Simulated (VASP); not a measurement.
# Zn2CdS3 (Zn0.67Cd0.33S, hexagonal wurtzite type) (P1) in VASP: single point with PBE

Aim: the single point of Zn2CdS3 (Zn0.67Cd0.33S, hexagonal wurtzite type) with PBE.

Everything below comes from runs of VASP 6.6.1. Logs are shortened: lines on timing, memory, paths and dates and some standing lists are left out, and cuts for length are marked.

**1. The cell of the first run**

The typed cell holds 36 atoms: a = 11.954 Å, b = 11.977 Å, c = 6.424 Å, α = 89.97°, β = 90.05°, γ = 119.95°.

**2. Single point, PBE**

The input, INCAR:

```
SYSTEM = Zn2CdS3
PREC = Accurate
ENCUT = 520
EDIFF = 1E-6
ISMEAR = -1
SIGMA = 0.01
LREAL = Auto
LASPH = .TRUE.
NELM = 100
ALGO = Normal
ISIF = 2
LWAVE = .FALSE.
LCHARG = .FALSE.
GGA = PE
NBANDS = 186
```

The input, KPOINTS:

```
regular mesh
0
G
  1 1 2
  0 0 0
```

The input, POSCAR:

```
Zn2CdS3
1.0
   11.9536900000     -0.0011400000     -0.0056500000
   -5.9778300000     10.3788500000      0.0027600000
   -0.0031100000     -0.0000500000      6.4240300000
S Zn Cd
18 12 6
Direct
    0.1268300000      0.2338600000      0.3701100000
    0.2143000000      0.1197500000      0.8690300000
    0.1100300000      0.5546400000      0.3752100000
    0.2226600000      0.4476000000      0.8735000000
    0.1281000000      0.8979300000      0.4034900000
    0.2270400000      0.7680100000      0.8707900000
    0.4412000000      0.2307900000      0.3997800000
    0.5613000000      0.1017500000      0.9031100000
    0.4422200000      0.5537400000      0.3724700000
    0.5615900000      0.4601800000      0.8709500000
    0.4362900000      0.8737100000      0.3694500000
    0.5397000000      0.7674300000      0.8682500000
    0.7844600000      0.2381300000      0.3679500000
    0.8973200000      0.1264100000      0.9013400000
    0.7692100000      0.5399000000      0.3706700000
    0.8904700000      0.4466200000      0.8736800000
    0.7624000000      0.8834400000      0.4007400000
    0.8835900000      0.7645400000      0.8989000000
    0.1165100000      0.2338000000      0.0038000000
    0.2251000000      0.1191900000      0.5056500000
    0.1105200000      0.5528900000      0.0030500000
    0.2249000000      0.4487200000      0.5016700000
    0.2236500000      0.7716500000      0.5030900000
    0.4403500000      0.5551400000      0.0020400000
    0.5544600000      0.4490700000      0.5040600000
    0.4408700000      0.8791100000      0.0028200000
    0.5434700000      0.7676800000      0.5014700000
    0.7832500000      0.2306100000      0.0034400000
    0.7755800000      0.5486400000      0.0039200000
    0.8916100000      0.4482300000      0.5036500000
    0.1184500000      0.8902600000      0.0085100000
    0.4464900000      0.2277800000      0.0032500000
    0.5544000000      0.1063500000      0.5072000000
    0.8957300000      0.1203300000      0.5062600000
    0.7704300000      0.8878600000      0.0061300000
    0.8882200000      0.7714000000      0.5037500000
```

Potentials or basis: VASP PAW PBE potentials, release 64 (S, Zn, Cd).

On the command line:

```sh
cat potpaw_PBE.64/S/POTCAR potpaw_PBE.64/Zn/POTCAR potpaw_PBE.64/Cd/POTCAR > POTCAR
mpirun -np 1 vasp_std > vasp.out
```

OUTCAR:

```text
SYSTEM = Zn2CdS3
   PREC = Accurate
   ENCUT = 520
   EDIFF = 1E-6
   ISMEAR = -1
   LREAL = Auto
   LASPH = .TRUE.
   NELM = 100
   ISIF = 2
   GGA = PE

 ion  position               nearest neighbor table
   1  0.127  0.234  0.370-  19 2.36  20 2.37  22 2.39  34 2.55
   2  0.214  0.120  0.869-  20 2.34  19 2.36  31 2.55  32 2.56
   3  0.110  0.555  0.375-  21 2.39  23 2.40  30 2.41  22 2.43
   4  0.223  0.448  0.873-  19 2.37  22 2.39  24 2.40  21 2.40
   5  0.128  0.898  0.403-  23 2.39  20 2.39  31 2.54  36 2.57
   6  0.227  0.768  0.871-  23 2.36  26 2.37  21 2.39  31 2.55
[... 28 lines left out ...]
  35  0.770  0.888  0.006-  17 2.54  18 2.55  12 2.55  14 2.57
  36  0.888  0.771  0.504-  18 2.54  15 2.55  17 2.55   5 2.57

  LATTYP: Found a triclinic cell.
 ALAT       =    11.9536913896
 B/A-ratio  =     1.0019724605
 C/A-ratio  =     0.5374097878
 COS(alpha) =     0.0004653150
 COS(beta)  =     0.0009567762
 COS(gamma) =     0.4991805839

  Lattice vectors:

 A1 = (  11.9536900000,  -0.0011400000,  -0.0056500000)
 A2 = (   5.9778300000, -10.3788500000,  -0.0027600000)
 A3 = (   0.0031100000,   0.0000500000,  -6.4240300000)

Analysis of symmetry for initial positions (statically):
=====================================================================
 Subroutine PRICEL returns:
 Original cell was already a primitive cell.

 Routine SETGRP: Setting up the symmetry group for a
 triclinic supercell.

 Subroutine GETGRP returns: Found  1 space group operations
 (whereof  1 operations were pure point group operations)
 out of a pool of  2 trial point group operations.

The static configuration has the point symmetry C_1 .

Analysis of symmetry for dynamics (positions and initial velocities):
=====================================================================
 Subroutine PRICEL returns:
 Original cell was already a primitive cell.

 Routine SETGRP: Setting up the symmetry group for a
 triclinic supercell.

 Subroutine GETGRP returns: Found  1 space group operations
 (whereof  1 operations were pure point group operations)
 out of a pool of  2 trial point group operations.

The dynamic configuration has the point symmetry C_1 .

 Subroutine INISYM returns: Found  1 space group operations
 (whereof  1 operations are pure point group operations),
 and found     1 'primitive' translations

----------------------------------------------------------------------------------------

                                     Primitive cell

  volume of cell :     796.9569

  direct lattice vectors                    reciprocal lattice vectors
    11.953690000 -0.001140000 -0.005650000     0.083660791  0.048185480  0.000040877
    -5.977830000 10.378850000  0.002760000     0.000009190  0.096355081  0.000000754
    -0.003110000 -0.000050000  6.424030000     0.000073577  0.000000982  0.155665560

  length of vectors
    11.953691390 11.977269574  6.424030753     0.096545172  0.096355081  0.155665578

  position of ions in fractional coordinates (direct lattice)
     0.126830000  0.233860000  0.370110000
     0.214300000  0.119750000  0.869030000
     0.110030000  0.554640000  0.375210000
     0.222660000  0.447600000  0.873500000
     0.128100000  0.897930000  0.403490000
     0.227040000  0.768010000  0.870790000
[... 28 lines left out ...]
     0.770430000  0.887860000  0.006130000
     0.888220000  0.771400000  0.503750000

  ion indices of the primitive-cell ions
   primitive index   ion index
                 1           1
                 2           2
                 3           3
                 4           4
                 5           5
                 6           6
[... 28 lines left out ...]
                35          35
                36          36

----------------------------------------------------------------------------------------

 KPOINTS: regular mesh

Automatic generation of k-mesh.
 Grid dimensions read from file:
 generate k-points for:    1    1    2

 Generating k-lattice:

  Cartesian coordinates                     Fractional coordinates (reciprocal lattice)
     0.083660791  0.048185480  0.000040877     1.000000000 -0.000000000  0.000000000
     0.000009190  0.096355081  0.000000754    -0.000000000  1.000000000 -0.000000000
     0.000036788  0.000000491  0.077832780     0.000000000 -0.000000000  0.500000000

  Length of vectors
     0.096545172  0.096355081  0.077832789

  Shift w.r.t. Gamma in fractional coordinates (k-lattice)
     0.000000000  0.000000000  0.000000000

 Subroutine IBZKPT returns following result:
 ===========================================

 Found      2 irreducible k-points:

 Following reciprocal coordinates:
            Coordinates               Weight
  0.000000  0.000000  0.000000      1.000000
  0.000000  0.000000  0.500000      1.000000
   k-points           NKPTS =      2   k-points in BZ     NKDIM =      2   number of bands    NBANDS=    186
   number of dos      NEDOS =    301   number of ions     NIONS =     36
   total plane-waves  NPLWV = 388800
   dimension x,y,z NGX =    90 NGY =   90 NGZ =   48
   dimension x,y,z NGXF=   180 NGYF=  180 NGZF=   96
   ions per type =              18  12   6
   NGX,Y,Z   is equivalent  to a cutoff of  12.52, 12.49, 12.42 a.u.
   NGXF,Y,Z  is equivalent  to a cutoff of  25.03, 24.98, 24.84 a.u.
 SYSTEM =  Zn2CdS3
   PREC   = accura    normal or accurate (medium, high low for compatibility)
   ISTART =      0    job   : 0-new  1-cont  2-samecut
   ICHARG =      2    charge: 1-file 2-atom 10-const
   ISPIN  =      1    spin polarized calculation?
   LNONCOLLINEAR =      F non collinear calculations
   LSORBIT =      F    spin-orbit coupling
   LASPH  =      T    aspherical Exc in radial PAW
   ENCUT  =  520.0 eV  38.22 Ry    6.18 a.u.  22.23 22.27 11.94*2*pi/ulx,y,z
   NELM   =    100;   NELMIN=  2; NELMDL= -5     # of ELM steps
   EDIFF  = 0.1E-05   stopping-criterion for ELM
   LREAL  =      T    real-space projection
   EDIFFG = 0.1E-04   stopping-criterion for IOM
   NSW    =      0    number of steps for IOM
   IBRION =     -1    ionic relax: 0-MD 1-quasi-New 2-CG
   NFREE  =      0    steps in history (QN), initial steepest desc. (CG)
   ISIF   =      2    stress and relaxation
   ISYM   =      2    0-nonsym 1-usesym 2-fastsym
   POTIM  = 0.5000    time-step for ionic-motion
   TEBEG  =    0.0;   TEEND  =   0.0 temperature during run
   PSTRESS=    0.0 pullay stress
   NELECT =     324.0000    total number of electrons
   NUPDOWN=      -1.0000    fix difference up-down
   EMIN   =  10.00;   EMAX   =-10.00  energy-range for DOS
   EFERMI =   0.00;   METHOD = LEGACY
   ISMEAR =    -1;   SIGMA  =   0.01  broadening in eV -4-tet -1-fermi 0-gaus
   EFERMI_NEDOS =   21; number of points for ismear=-14 and -15
   IALGO  =     38    algorithm
   IMIX   =      4    mixing-type and parameters
     AMIX     =   0.40;   BMIX     =  1.00
     AMIX_MAG =   1.60;   BMIX_MAG =  1.00
  volume/ion in A,a.u.               =      22.14       149.39
  Fermi-wavevector in a.u.,A,eV,Ry     =   1.212769  2.291802 20.011579  1.470810
  Thomas-Fermi vector in A             =   2.348243
   LORBIT       =      0    0 simple, 1 ext, 2 COOP (PROOUT), +10 PAW based schemes
   GGA     = PE    functional components
   LHFCALC =     F    Hartree Fock is set to
   AEXX    =    0.0000 exact exchange contribution
   IVDW    =     0    specifies the selected vdW correction
   LEPSILON=     F    determine dielectric tensor
   LRPA    =     F    only Hartree local field effects (RPA)
 non-spin polarized calculation
  energy-cutoff  :      520.00
  volume of cell :      796.96
 maximum number of plane-waves:     21552
 NGX is ok and might be reduce to    90
   NGX = 45   NGY = 45   NGZ = 23

 number of electron     323.9999973 magnetization

 Free energy of the ion-electron system (eV)
  ---------------------------------------------------
  ext. energy  EPLUGINS =         0.00000000
  ---------------------------------------------------
  free energy    TOTEN  =      -116.96400494 eV

  energy without entropy =     -116.96400494  energy(sigma->0) =     -116.96400494

 E-fermi :   1.8412     XC(G=0):  -9.2798

 val. band max:        1.5610561363   @ k =   0.0000   0.0000   0.0000
 cond. band min:       3.1723398996   @ k =   0.0000   0.0000   0.0000
 fundamental gap:      1.6112837633
 Fermi energy:         1.8412172774

 k-point     1 :       0.0000    0.0000    0.0000
  band No.  band energies     occupation
      1     -11.1094      2.00000
      2     -10.7154      2.00000
      3     -10.6876      2.00000
      4     -10.6585      2.00000
      5     -10.5791      2.00000
      6     -10.5642      2.00000
[... 166 lines left out ...]
    173       5.5882      0.00000
    174       5.6242      0.00000

 k-point     2 :       0.0000    0.0000    0.5000
  band No.  band energies     occupation
      1     -10.7643      2.00000
      2     -10.7626      2.00000
      3     -10.4817      2.00000
      4     -10.4751      2.00000
      5     -10.4612      2.00000
      6     -10.4413      2.00000
[... 166 lines left out ...]
    173       5.4948      0.00000
    174       5.5138      0.00000
 [bands above 174 left out]

------------------------ aborting loop because EDIFF is reached ----------------------------------------

  FORCE on cell =-STRESS in cart. coord.  units (eV):
  Direction    XX          YY          ZZ          XY          YZ          ZX
  --------------------------------------------------------------------------------------
  -------------------------------------------------------------------------------------
  Total        1.0155811      1.0174987      1.0628048      0.0011752      0.0008502      0.0076981
  in kB        2.0416926      2.0455477      2.1366297      0.0023627      0.0017093      0.0154761
  external PRESSURE =       2.0746233 kB  Pullay stress =       0.0000000 kB

 VOLUME and BASIS-vectors are now :
 -----------------------------------------------------------------------------
  energy-cutoff  :      520.00
  volume of cell :      796.96
      direct lattice vectors                 reciprocal lattice vectors
    11.953690000 -0.001140000 -0.005650000     0.083660791  0.048185480  0.000040877
    -5.977830000 10.378850000  0.002760000     0.000009190  0.096355081  0.000000754
    -0.003110000 -0.000050000  6.424030000     0.000073577  0.000000982  0.155665560

 POSITION                                       TOTAL-FORCE (eV/Angst)
 -----------------------------------------------------------------------------------
      0.11696      2.42703      2.37753         0.016573      0.008364     -0.007636
      1.84313      1.24258      5.58179        -0.017113      0.006956     -0.011337
     -2.00145      5.75638      2.41127         0.000424      0.000653     -0.000431
     -0.01678      4.64528      5.61137         0.000203      0.000350     -0.000997
     -3.83766      9.31931      2.59379         0.014885      0.010606      0.017286
     -1.87978      7.97076      5.59482         0.015167     -0.010056     -0.007504
[... 28 lines left out ...]
      3.90199      9.21409      0.03748        -0.001712      0.002734     -0.004160
      6.00464      8.00521      3.23322         0.003615      0.000294     -0.005043
 -----------------------------------------------------------------------------------
    total drift:                                0.001489     -0.002547     -0.010119

  FREE ENERGIE OF THE ION-ELECTRON SYSTEM (eV)
  ---------------------------------------------------
  free  energy   TOTEN  =      -116.9640049401 eV

  energy  without entropy=     -116.9640049401  energy(sigma->0) =     -116.96400494
```

Wall time 7 min (1 thread of Intel Xeon Platinum 8488C (Sapphire Rapids), shared host); peak memory 0.85 GiB.

Results:

- Free energy: -116.9640 eV
- Pressure: 0.2 GPa
- Largest force: 0.025 eV/Å
- Band gap on the k mesh: 1.61 eV, direct

Forces in eV/Å, atoms in the order of the input:
```
S    0.017  0.008 -0.008
S   -0.017  0.007 -0.011
S    0.000  0.001  0.000
S    0.000  0.000 -0.001
S    0.015  0.011  0.017
S    0.015 -0.010 -0.008
S   -0.016  0.010  0.011
S    0.015 -0.010  0.018
S    0.002  0.000 -0.001
S   -0.001  0.022 -0.005
S    0.001 -0.013 -0.007
S   -0.015 -0.010 -0.008
S   -0.004  0.019 -0.015
S    0.000  0.015  0.016
S   -0.001 -0.019 -0.009
S    0.001  0.001  0.001
S   -0.018 -0.009  0.013
S   -0.001 -0.020  0.009
Zn   0.000  0.001  0.000
Zn  -0.002 -0.001  0.001
Zn  -0.002  0.000  0.002
Zn  -0.002  0.002  0.001
Zn  -0.002 -0.003 -0.001
Zn   0.000 -0.002  0.001
Zn   0.000  0.001  0.000
Zn  -0.001  0.002 -0.001
Zn   0.000 -0.001  0.000
Zn  -0.001  0.003 -0.002
Zn   0.002 -0.003  0.000
Zn   0.001  0.002  0.002
Cd   0.004  0.002  0.000
Cd   0.002 -0.002 -0.002
Cd   0.001 -0.003  0.000
Cd   0.003 -0.001 -0.002
Cd  -0.002  0.003 -0.004
Cd   0.004  0.000 -0.005
```

Levels at points of the mesh, in eV from the valence-band top:
```csv
k point,band 158,band 159,band 160,band 161,band 162,band 163,band 164,band 165,band 166,band 167
"(0.00, 0.00, 0.00)",-0.53,-0.47,-0.06,-0.02,0.00,1.61,2.73,3.47,3.52,3.57
"(0.00, 0.00, 0.50)",-0.96,-0.44,-0.44,-0.41,-0.41,3.06,3.06,3.57,3.61,3.63
```

Caveat: the k points lie up to 0.61 Å⁻¹ apart.
